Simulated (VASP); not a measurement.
# GaSi2As (an interface model) in VASP: further runs

One crystal, GaSi2As (an interface model), is run at these levels: PBEsol; tasks: relaxation of cell and atoms, single point.

Program: VASP 6.6.1. These are calculated values, not measurements. Logs are shortened: lines on timing, memory, paths and dates and some standing lists are left out, and cuts for length are marked.

## (1) The structure

The cell holds a interface, 12 atoms: a = 3.844 Å, b = 3.844 Å, c = 23.792 Å, α = 90.00°, β = 61.01°, γ = 120.00°.

## (2) Relaxation of cell and atoms, PBEsol

INCAR

```
SYSTEM = GaSi2As
  PREC = Accurate
  ENCUT = 600
  EDIFF = 1E-6
  ISMEAR = 0
  SIGMA = 0.03
  LREAL = Auto
  LASPH = .True.
  NELM = 80
  ALGO = Normal
  ISIF = 3
  LWAVE = .False.
  LCHARG = .False.
  GGA = PS
  IBRION = 2
  NSW = 90
  EDIFFG = -0.015
  LATTICE_CONSTRAINTS = .FALSE. .FALSE. .TRUE.
  KPAR = 4
```

KPOINTS

```
Automatic mesh
0
Gamma
  12 12 10
  0 0 0
```

POSCAR

```
GaSi2As
1.0
    3.8436175000      0.0000000000      0.0000000000
   -1.9218087500      3.3286704000      0.0000000000
   11.5308525100      6.6573408000     19.7169311500
Si Ga As
6 3 3
Direct
    0.5374943300      0.2687471700      0.1989597500
    0.0449932000      0.5224966000      0.2387517000
    0.5674898000      0.2837449000      0.3581275500
    0.0749886700      0.5374943300      0.3979195000
    0.5974852700      0.2987426300      0.5172953500
    0.1049841400      0.5524920700      0.5570873000
    0.6199818700      0.8099909400      0.5950045300
    0.5899864000      0.7949932000      0.7691700700
    0.5599909400      0.7799954700      0.9433356000
    0.0824875400      0.0412437700      0.8127114500
    0.0524920700      0.0262460300      0.9868769800
    0.0224966000      0.0112483000      0.1610425200
```

Potentials or basis: VASP PAW PBE potentials, release 64 (Si, Ga_d, As).

Started as:

```
$ cat potpaw_PBE.64/Si/POTCAR potpaw_PBE.64/Ga_d/POTCAR potpaw_PBE.64/As/POTCAR > POTCAR
$ mpirun -np 4 vasp_std > vasp.out
```

OUTCAR:

```text
SYSTEM = GaSi2As
   PREC = Accurate
   ENCUT = 600
   EDIFF = 1E-6
   ISMEAR = 0
   LREAL = Auto
   LASPH = .True.
   NELM = 80
   ISIF = 3
   GGA = PS
   IBRION = 2
   NSW = 90
   EDIFFG = -0.015

 ion  position               nearest neighbor table
   1  0.537  0.269  0.199-  12 2.34  12 2.34  12 2.34   2 2.35   2 2.35   2 2.35
   2  0.045  0.522  0.239-   1 2.35   3 2.35   1 2.35   1 2.35  12 2.70  12 2.70  12 2.70
   3  0.567  0.284  0.358-   4 2.35   2 2.35   4 2.35   4 2.35
   4  0.075  0.537  0.398-   3 2.35   5 2.35   3 2.35   3 2.35
   5  0.597  0.299  0.517-   6 2.35   4 2.35   6 2.35   6 2.35   7 2.70   7 2.70   7 2.70
   6  0.105  0.552  0.557-   7 2.34   7 2.34   7 2.34   5 2.35   5 2.35   5 2.35
   7  0.620  0.810  0.595-   6 2.34   6 2.34   6 2.34   5 2.70   5 2.70   5 2.70
   8  0.590  0.795  0.769-  10 2.38  10 2.38  10 2.38
   9  0.560  0.780  0.943-  11 2.38  11 2.38  11 2.38  10 2.58
  10  0.082  0.041  0.813-   8 2.38   8 2.38   8 2.38   9 2.58
  11  0.052  0.026  0.987-   9 2.38   9 2.38   9 2.38
  12  0.022  0.011  0.161-   1 2.34   1 2.34   1 2.34   2 2.70   2 2.70   2 2.70

  LATTYP: Found a hexagonal cell.
 ALAT       =     3.8436175022
 C/A-ratio  =     5.1297849327

  Lattice vectors:

 A1 = (   1.9218087500,   3.3286704000,   0.0000000000)
 A2 = (  -3.8436175000,   0.0000000000,   0.0000000000)
 A3 = (   0.0000000100,   0.0000000000,  19.7169311500)

Analysis of symmetry for initial positions (statically):
=====================================================================
 Subroutine PRICEL returns:
 Original cell was already a primitive cell.

 Routine SETGRP: Setting up the symmetry group for a
 hexagonal supercell.

 Subroutine GETGRP returns: Found  6 space group operations
 (whereof  6 operations were pure point group operations)
 out of a pool of 24 trial point group operations.

The static configuration has the point symmetry C_3v.

Analysis of symmetry for dynamics (positions and initial velocities):
=====================================================================
 Subroutine PRICEL returns:
 Original cell was already a primitive cell.

 Routine SETGRP: Setting up the symmetry group for a
 hexagonal supercell.

 Subroutine GETGRP returns: Found  6 space group operations
 (whereof  6 operations were pure point group operations)
 out of a pool of 24 trial point group operations.

The dynamic configuration has the point symmetry C_3v.

 Subroutine INISYM returns: Found  6 space group operations
 (whereof  6 operations are pure point group operations),
 and found     1 'primitive' translations

----------------------------------------------------------------------------------------

                                     Primitive cell

  volume of cell :     252.2611

  direct lattice vectors                    reciprocal lattice vectors
     3.843617500  0.000000000  0.000000000     0.260171570  0.150210126 -0.202871328
    -1.921808750  3.328670400  0.000000000     0.000000000  0.300420252 -0.101435664
    11.530852510  6.657340800 19.716931150     0.000000000  0.000000000  0.050717832

  length of vectors
     3.843617500  3.843617502 23.791555647     0.362503936  0.317082831  0.050717832

  position of ions in fractional coordinates (direct lattice)
     0.537494330  0.268747170  0.198959750
     0.044993200  0.522496600  0.238751700
     0.567489800  0.283744900  0.358127550
     0.074988670  0.537494330  0.397919500
     0.597485270  0.298742630  0.517295350
     0.104984140  0.552492070  0.557087300
     0.619981870  0.809990940  0.595004530
     0.589986400  0.794993200  0.769170070
     0.559990940  0.779995470  0.943335600
     0.082487540  0.041243770  0.812711450
     0.052492070  0.026246030  0.986876980
     0.022496600  0.011248300  0.161042520

  ion indices of the primitive-cell ions
   primitive index   ion index
                 1           1
                 2           2
                 3           3
                 4           4
                 5           5
                 6           6
                 7           7
                 8           8
                 9           9
                10          10
                11          11
                12          12

----------------------------------------------------------------------------------------

 KPOINTS: Automatic mesh

Automatic generation of k-mesh.
 Grid dimensions read from file:
 generate k-points for:   12   12   10

 Generating k-lattice:

  Cartesian coordinates                     Fractional coordinates (reciprocal lattice)
     0.021680964  0.012517510 -0.016905944     0.083333333  0.000000000 -0.000000000
     0.000000000  0.025035021 -0.008452972     0.000000000  0.083333333 -0.000000000
     0.000000000  0.000000000  0.005071783     0.000000000  0.000000000  0.100000000

  Length of vectors
     0.030208661  0.026423569  0.005071783

  Shift w.r.t. Gamma in fractional coordinates (k-lattice)
     0.000000000  0.000000000  0.000000000

 WARNING: IBZKPT: internal override: KBLOWUP is changed to .FALSE.
      ... skipping the blow-up phase ...

 Subroutine IBZKPT returns following result:
 ===========================================

 Found    162 irreducible k-points:

 Following reciprocal coordinates:
            Coordinates               Weight
  0.000000  0.000000  0.000000      1.000000
  0.083333  0.000000  0.000000      6.000000
  0.166667  0.000000  0.000000      6.000000
  0.250000  0.000000  0.000000      6.000000
  0.333333  0.000000  0.000000      6.000000
  0.416667  0.000000  0.000000      6.000000
[... 16 lines left out ...]
  0.333333  0.250000  0.000000     12.000000
  0.083333  0.333333  0.000000     12.000000
 [... further k-points ...]
   k-points           NKPTS =    162   k-points in BZ     NKDIM =    162   number of bands    NBANDS=     46
   number of dos      NEDOS =    301   number of ions     NIONS =     12
   total plane-waves  NPLWV = 196608
   dimension x,y,z NGX =    32 NGY =   32 NGZ =  192
   dimension x,y,z NGXF=    64 NGYF=   64 NGZF=  384
   ions per type =               6   3   3
   NGX,Y,Z   is equivalent  to a cutoff of  13.84, 13.84, 13.42 a.u.
   NGXF,Y,Z  is equivalent  to a cutoff of  27.68, 27.68, 26.83 a.u.
 SYSTEM =  GaSi2As
   PREC   = accura    normal or accurate (medium, high low for compatibility)
   ISTART =      0    job   : 0-new  1-cont  2-samecut
   ICHARG =      2    charge: 1-file 2-atom 10-const
   ISPIN  =      1    spin polarized calculation?
   LNONCOLLINEAR =      F non collinear calculations
   LSORBIT =      F    spin-orbit coupling
   LASPH  =      T    aspherical Exc in radial PAW
   ENCUT  =  600.0 eV  44.10 Ry    6.64 a.u.   7.68  7.68 47.52*2*pi/ulx,y,z
   NELM   =     80;   NELMIN=  2; NELMDL= -5     # of ELM steps
   EDIFF  = 0.1E-05   stopping-criterion for ELM
   LREAL  =      T    real-space projection
   EDIFFG = -.1E-01   stopping-criterion for IOM
   NSW    =     90    number of steps for IOM
   IBRION =      2    ionic relax: 0-MD 1-quasi-New 2-CG
   NFREE  =      1    steps in history (QN), initial steepest desc. (CG)
   ISIF   =      3    stress and relaxation
   ISYM   =      2    0-nonsym 1-usesym 2-fastsym
   POTIM  = 0.5000    time-step for ionic-motion
   TEBEG  =    0.0;   TEEND  =   0.0 temperature during run
   PSTRESS=    0.0 pullay stress
   NELECT =      78.0000    total number of electrons
   NUPDOWN=      -1.0000    fix difference up-down
   EMIN   =  10.00;   EMAX   =-10.00  energy-range for DOS
   EFERMI =   0.00;   METHOD = LEGACY
   ISMEAR =     0;   SIGMA  =   0.03  broadening in eV -4-tet -1-fermi 0-gaus
   EFERMI_NEDOS =   21; number of points for ismear=-14 and -15
   IALGO  =     38    algorithm
   IMIX   =      4    mixing-type and parameters
     AMIX     =   0.40;   BMIX     =  1.00
     AMIX_MAG =   1.60;   BMIX_MAG =  1.00
  volume/ion in A,a.u.               =      21.02       141.86
  Fermi-wavevector in a.u.,A,eV,Ry     =   1.107022  2.091968 16.673910  1.225498
  Thomas-Fermi vector in A             =   2.243531
   LORBIT       =      0    0 simple, 1 ext, 2 COOP (PROOUT), +10 PAW based schemes
   GGA     = PS    functional components
   LHFCALC =     F    Hartree Fock is set to
   AEXX    =    0.0000 exact exchange contribution
   IVDW    =     0    specifies the selected vdW correction
   LEPSILON=     F    determine dielectric tensor
   LRPA    =     F    only Hartree local field effects (RPA)
 conjugate gradient relaxation of ions
 non-spin polarized calculation
 Gauss-broadening in eV      SIGMA  =   0.03
  energy-cutoff  :      600.00
  volume of cell :      252.26
 maximum number of plane-waves:      8514
   NGX = 15   NGY = 15   NGZ = 95

--------------------------------------- Ionic step        1  -------------------------------------------

 number of electron      77.9999996 magnetization

 Free energy of the ion-electron system (eV)
  ---------------------------------------------------
  ext. energy  EPLUGINS =         0.00000000
  ---------------------------------------------------
  free energy    TOTEN  =       -55.63445781 eV

  energy without entropy =      -55.63359748  energy(sigma->0) =      -55.63402764

------------------------ aborting loop because EDIFF is reached ----------------------------------------

  FORCE on cell =-STRESS in cart. coord.  units (eV):
  Direction    XX          YY          ZZ          XY          YZ          ZX
  --------------------------------------------------------------------------------------
  -------------------------------------------------------------------------------------
  Total       16.2376003     16.2376003      2.9309014      0.0000000     -0.0000000      0.0000000
  in kB      103.1293194    103.1293196     18.6149346      0.0000000     -0.0000000      0.0000000
  external PRESSURE =      74.9578579 kB  Pullay stress =       0.0000000 kB
[... 119 lines left out ...]
  FREE ENERGIE OF THE ION-ELECTRON SYSTEM (eV)
  ---------------------------------------------------
  free  energy   TOTEN  =       -56.8396872245 eV

  energy  without entropy=      -56.8383931079  energy(sigma->0) =      -56.83904017

 E-fermi :   5.1679     XC(G=0):  -9.9846

 val. band max:        5.1677175935   @ k =   0.1667   0.0000   0.4000
 cond. band min:       5.1692367651   @ k =   0.4167   0.3333   0.1000
 fundamental gap:      0.0015191717
 Fermi energy:         5.1678806779

 k-point     1 :       0.0000    0.0000    0.0000
  band No.  band energies     occupation
      1      -9.7796      2.00000
      2      -9.7796      2.00000
      3      -9.7006      2.00000
      4      -9.6466      2.00000
      5      -9.6466      2.00000
      6      -9.5739      2.00000
[... 1165 lines left out ...]
     45       7.2841      0.00000
     46       7.6232      0.00000

 [... further k-points ...]

[... ionic steps 4 to 28 ...]

--------------------------------------- Ionic step       29  -------------------------------------------

 number of electron      78.0000002 magnetization

------------------------ aborting loop because EDIFF is reached ----------------------------------------
[... 87 lines left out ...]
--------------------------------------- Ionic step       31  -------------------------------------------

 number of electron      78.0000003 magnetization

 Free energy of the ion-electron system (eV)
  ---------------------------------------------------
  ext. energy  EPLUGINS =         0.00000000
  ---------------------------------------------------
  free energy    TOTEN  =       -58.61708546 eV

  energy without entropy =      -58.61467166  energy(sigma->0) =      -58.61587856

 E-fermi :   5.4297     XC(G=0): -10.0640

 val. band max:        5.4288761612   @ k =   0.1667   0.2500   0.2000
 cond. band min:       5.4313848783   @ k =   0.3333   0.2500   0.0000
 fundamental gap:      0.0025087171
 Fermi energy:         5.4297242791

 k-point     1 :       0.0000    0.0000    0.0000
  band No.  band energies     occupation
      1      -9.5518      2.00000
      2      -9.5208      2.00000
      3      -9.5208      2.00000
      4      -9.4714      2.00000
      5      -9.4714      2.00000
      6      -9.4144      2.00000
[... 1206 lines left out ...]
  FREE ENERGIE OF THE ION-ELECTRON SYSTEM (eV)
  ---------------------------------------------------
  free  energy   TOTEN  =       -58.6170854600 eV

  energy  without entropy=      -58.6146716581  energy(sigma->0) =      -58.61587856

 reached required accuracy - stopping structural energy minimisation
```

It took 3.3 h on 4 MPI ranks of AMD EPYC 9R45 (Zen 5), shared host; peak memory 1.5 GiB.

Results:

| Property | Result |
| --- | --- |
| Free energy | -58.6171 eV |
| Relaxed volume | 20.11 Å³/atom |
| Relaxed cell | a = 3.844 Å, b = 3.844 Å, c = 23.085 Å, α = 90.00°, β = 60.03°, γ = 120.00° |
| Space group after relaxing (to 0.05 Å) | P3m1 (No. 156) |
| Energy gained by relaxing | 248.6 meV/atom |
| Ionic steps | 31 |
| Pressure after relaxing | -1.0 GPa |
| Largest force after relaxing | 0.015 eV/Å |
| Band gap on the k mesh | none (metal or under the smearing width) |

Forces on the atoms (eV/Å):
```
Si   0.000  0.000 -0.004
Si   0.000  0.000  0.008
Si   0.000  0.000  0.007
Si   0.000  0.000 -0.009
Si   0.000  0.000  0.006
Si   0.000  0.000 -0.004
Ga   0.000  0.000 -0.015
Ga   0.000  0.000  0.001
Ga   0.000  0.000  0.000
As   0.000  0.000  0.011
As   0.000  0.000 -0.002
As   0.000  0.000  0.003
```

Step by step:
```csv
step,energy change (eV),largest force (eV/Å),pressure (GPa),volume (Å³)
1,0.0000,2.1543,7.50,252.26
2,-0.5667,1.8168,5.63,255.23
3,-1.2052,2.2716,1.06,264.06
4,-1.4083,1.0190,-1.33,270.16
5,-1.4187,0.7369,-0.94,268.98
6,-1.5822,0.6158,-0.64,265.52
7,-1.6991,1.6262,0.34,258.28
8,-1.7806,1.2731,0.34,256.92
9,-1.9263,1.2949,0.52,252.83
10,-1.9412,1.4193,0.74,250.91
11,-2.0607,1.3583,0.36,250.78
12,-2.3508,1.0812,-0.75,250.40
13,-2.5467,1.2557,-2.27,249.63
14,-2.6715,0.8516,-1.78,245.72
15,-2.7144,1.0664,-0.99,241.84
16,-2.7910,0.8913,-0.91,241.05
17,-2.8489,0.6686,-0.48,239.19
18,-2.9062,0.6584,-0.60,239.44
19,-2.9262,0.6459,-0.66,239.73
20,-2.9515,0.2040,-0.60,239.34
21,-2.9532,0.2852,-0.55,239.21
22,-2.9635,0.1452,-0.82,240.09
23,-2.9656,0.1816,-1.00,240.70
24,-2.9718,0.1483,-0.92,240.59
25,-2.9752,0.1815,-0.81,240.43
26,-2.9794,0.1030,-0.88,240.79
27,-2.9818,0.0753,-0.97,241.27
28,-2.9818,0.0739,-0.99,241.31
29,-2.9824,0.0308,-0.92,241.20
30,-2.9824,0.0396,-0.89,241.18
31,-2.9826,0.0149,-0.95,241.28
```

Final structure:
```cif
data_structure
_symmetry_space_group_name_H-M 'P 1'
_symmetry_Int_Tables_number 1
_cell_length_a 3.8436
_cell_length_b 3.8436
_cell_length_c 23.0853
_cell_angle_alpha 90.000
_cell_angle_beta 60.034
_cell_angle_gamma 120.000
_cell_volume 241.28
loop_
_atom_site_label
_atom_site_type_symbol
_atom_site_fract_x
_atom_site_fract_y
_atom_site_fract_z
_atom_site_occupancy
Si1 Si 0.60572 0.30286 0.18190 1
Si2 Si 0.07483 0.53742 0.23129 1
Si3 Si 0.57446 0.28723 0.35639 1
Si4 Si 0.07680 0.53840 0.39747 1
Si5 Si 0.57616 0.28808 0.52263 1
Si6 Si 0.05263 0.52631 0.57018 1
Ga1 Ga 0.35667 0.67833 0.66083 1
Ga2 Ga 0.64070 0.82035 0.75649 1
Ga3 Ga 0.56663 0.78332 0.94168 1
As1 As 0.08717 0.04358 0.81154 1
As2 As 0.95384 0.97692 0.01154 1
As3 As 0.28927 0.14464 0.09435 1
```

Caveat: the PAW data sets were made with another functional, which shifts forces and pressure a little.

## (3) Single point, PBEsol

This run uses another cell than the first one, of 20.11 Å³/atom, 0.956 times its volume.

INCAR

```
SYSTEM = GaSi2As
PREC = Accurate
ENCUT = 520
EDIFF = 1E-6
ISMEAR = 0
SIGMA = 0.03
LREAL = Auto
LASPH = .True.
NELM = 80
ALGO = Normal
ISIF = 2
LWAVE = .False.
LCHARG = .False.
GGA = PS
ICORELEVEL = 1
KPAR = 4
```

KPOINTS is that of step 2.

POSCAR

```
GaSi2As                                 
1.0
    3.8436175000      0.0000000000      0.0000000000
   -1.9218087500      3.3286704000      0.0000000000
   11.5308525100      6.6573408000     18.8586657933
  Si              Ga              As            
     6     3     3
Direct
     0.6057166416953285    0.3028583258455108    0.1819041720772436
     0.0748313253108873    0.5374156626540209    0.2312921686729893
     0.5744601179435196    0.2872300589712815    0.3563849705143594
     0.0768014767195479    0.5384007333609360    0.3974662983195331
     0.5761578425664361    0.2880789162855112    0.5226272068572417
     0.0526269254591804    0.5263134627290252    0.5701766036354862
     0.3566671195679940    0.6783335647851932    0.6608332176073997
     0.6407033956489114    0.8203516978237740    0.7564908210881146
     0.5666305197495300    0.7833152598747528    0.9416757050626227
     0.0871661300771942    0.0435830650396726    0.8115418024801662
     0.9538352626955313    0.9769176263472580    0.0115411818263707
     0.2892740725659344    0.1446370362830645    0.0943481518584692
```

Potentials or basis: VASP PAW PBE potentials, release 64 (Si, Ga_d, As).

Started as:

```
$ cat potpaw_PBE.64/Si/POTCAR potpaw_PBE.64/Ga_d/POTCAR potpaw_PBE.64/As/POTCAR > POTCAR
$ mpirun -np 4 vasp_std > vasp.out
```

Run time: 8.3 min. Hardware: 4 MPI ranks of AMD EPYC 9R45 (Zen 5), shared host; peak memory 1.1 GiB.

The run converged. Its results:

```yaml
Free_energy: -58.6160 eV
Pressure: -1.0 GPa
Largest_force: 0.014 eV/Å
Band_gap_on_the_k_mesh: none (metal or under the smearing width)
```

Forces in eV/Å, atoms in the order of the input:
```
Si   0.000  0.000 -0.001
Si   0.000  0.000  0.007
Si   0.000  0.000  0.008
Si   0.000  0.000 -0.011
Si   0.000  0.000  0.002
Si   0.000  0.000  0.001
Ga   0.000  0.000 -0.014
Ga   0.000  0.000  0.002
Ga   0.000  0.000  0.002
As   0.000  0.000  0.008
As   0.000  0.000 -0.005
As   0.000  0.000  0.001
```

Stress tensor (GPa, compression positive):
```
-1.43  0.00  0.00
 0.00 -1.43  0.00
 0.00  0.00 -0.05
```

Levels at points of the mesh, in eV from the Fermi level:
| k point | band 35 | band 36 | band 37 | band 38 | band 39 | band 40 | band 41 | band 42 | band 43 | band 44 |
| --- | --- | --- | --- | --- | --- | --- | --- | --- | --- | --- |
| (0.00, 0.00, 0.00) | -0.26 | -0.26 | -0.26 | 0.19 | 0.45 | 0.45 | 1.58 | 1.81 | 2.04 | 2.04 |
| (0.50, 0.00, 0.00) | -2.27 | -1.78 | -1.69 | -1.26 | -1.08 | -0.19 | 0.43 | 0.80 | 0.87 | 1.19 |
| (0.00, 0.00, 0.50) | -0.38 | -0.22 | -0.22 | 0.44 | 0.44 | 0.51 | 1.53 | 1.74 | 2.03 | 2.03 |
| (0.50, 0.00, 0.50) | -1.99 | -1.84 | -1.75 | -1.56 | -0.84 | -0.16 | 0.41 | 0.83 | 1.02 | 1.20 |

Core levels (eV, on the scale of the bands):
```
atom                           levels
1 Si  1s -1774.9, 2s -128.7, 2p -84.7
2 Si  1s -1774.6, 2s -128.5, 2p -84.6
3 Si  1s -1774.4, 2s -128.4, 2p -84.4
4 Si  1s -1774.4, 2s -128.4, 2p -84.4
5 Si  1s -1774.7, 2s -128.6, 2p -84.7
6 Si  1s -1774.6, 2s -128.5, 2p -84.5
```

Caveat: the PAW data sets were made with another functional, which shifts forces and pressure a little.
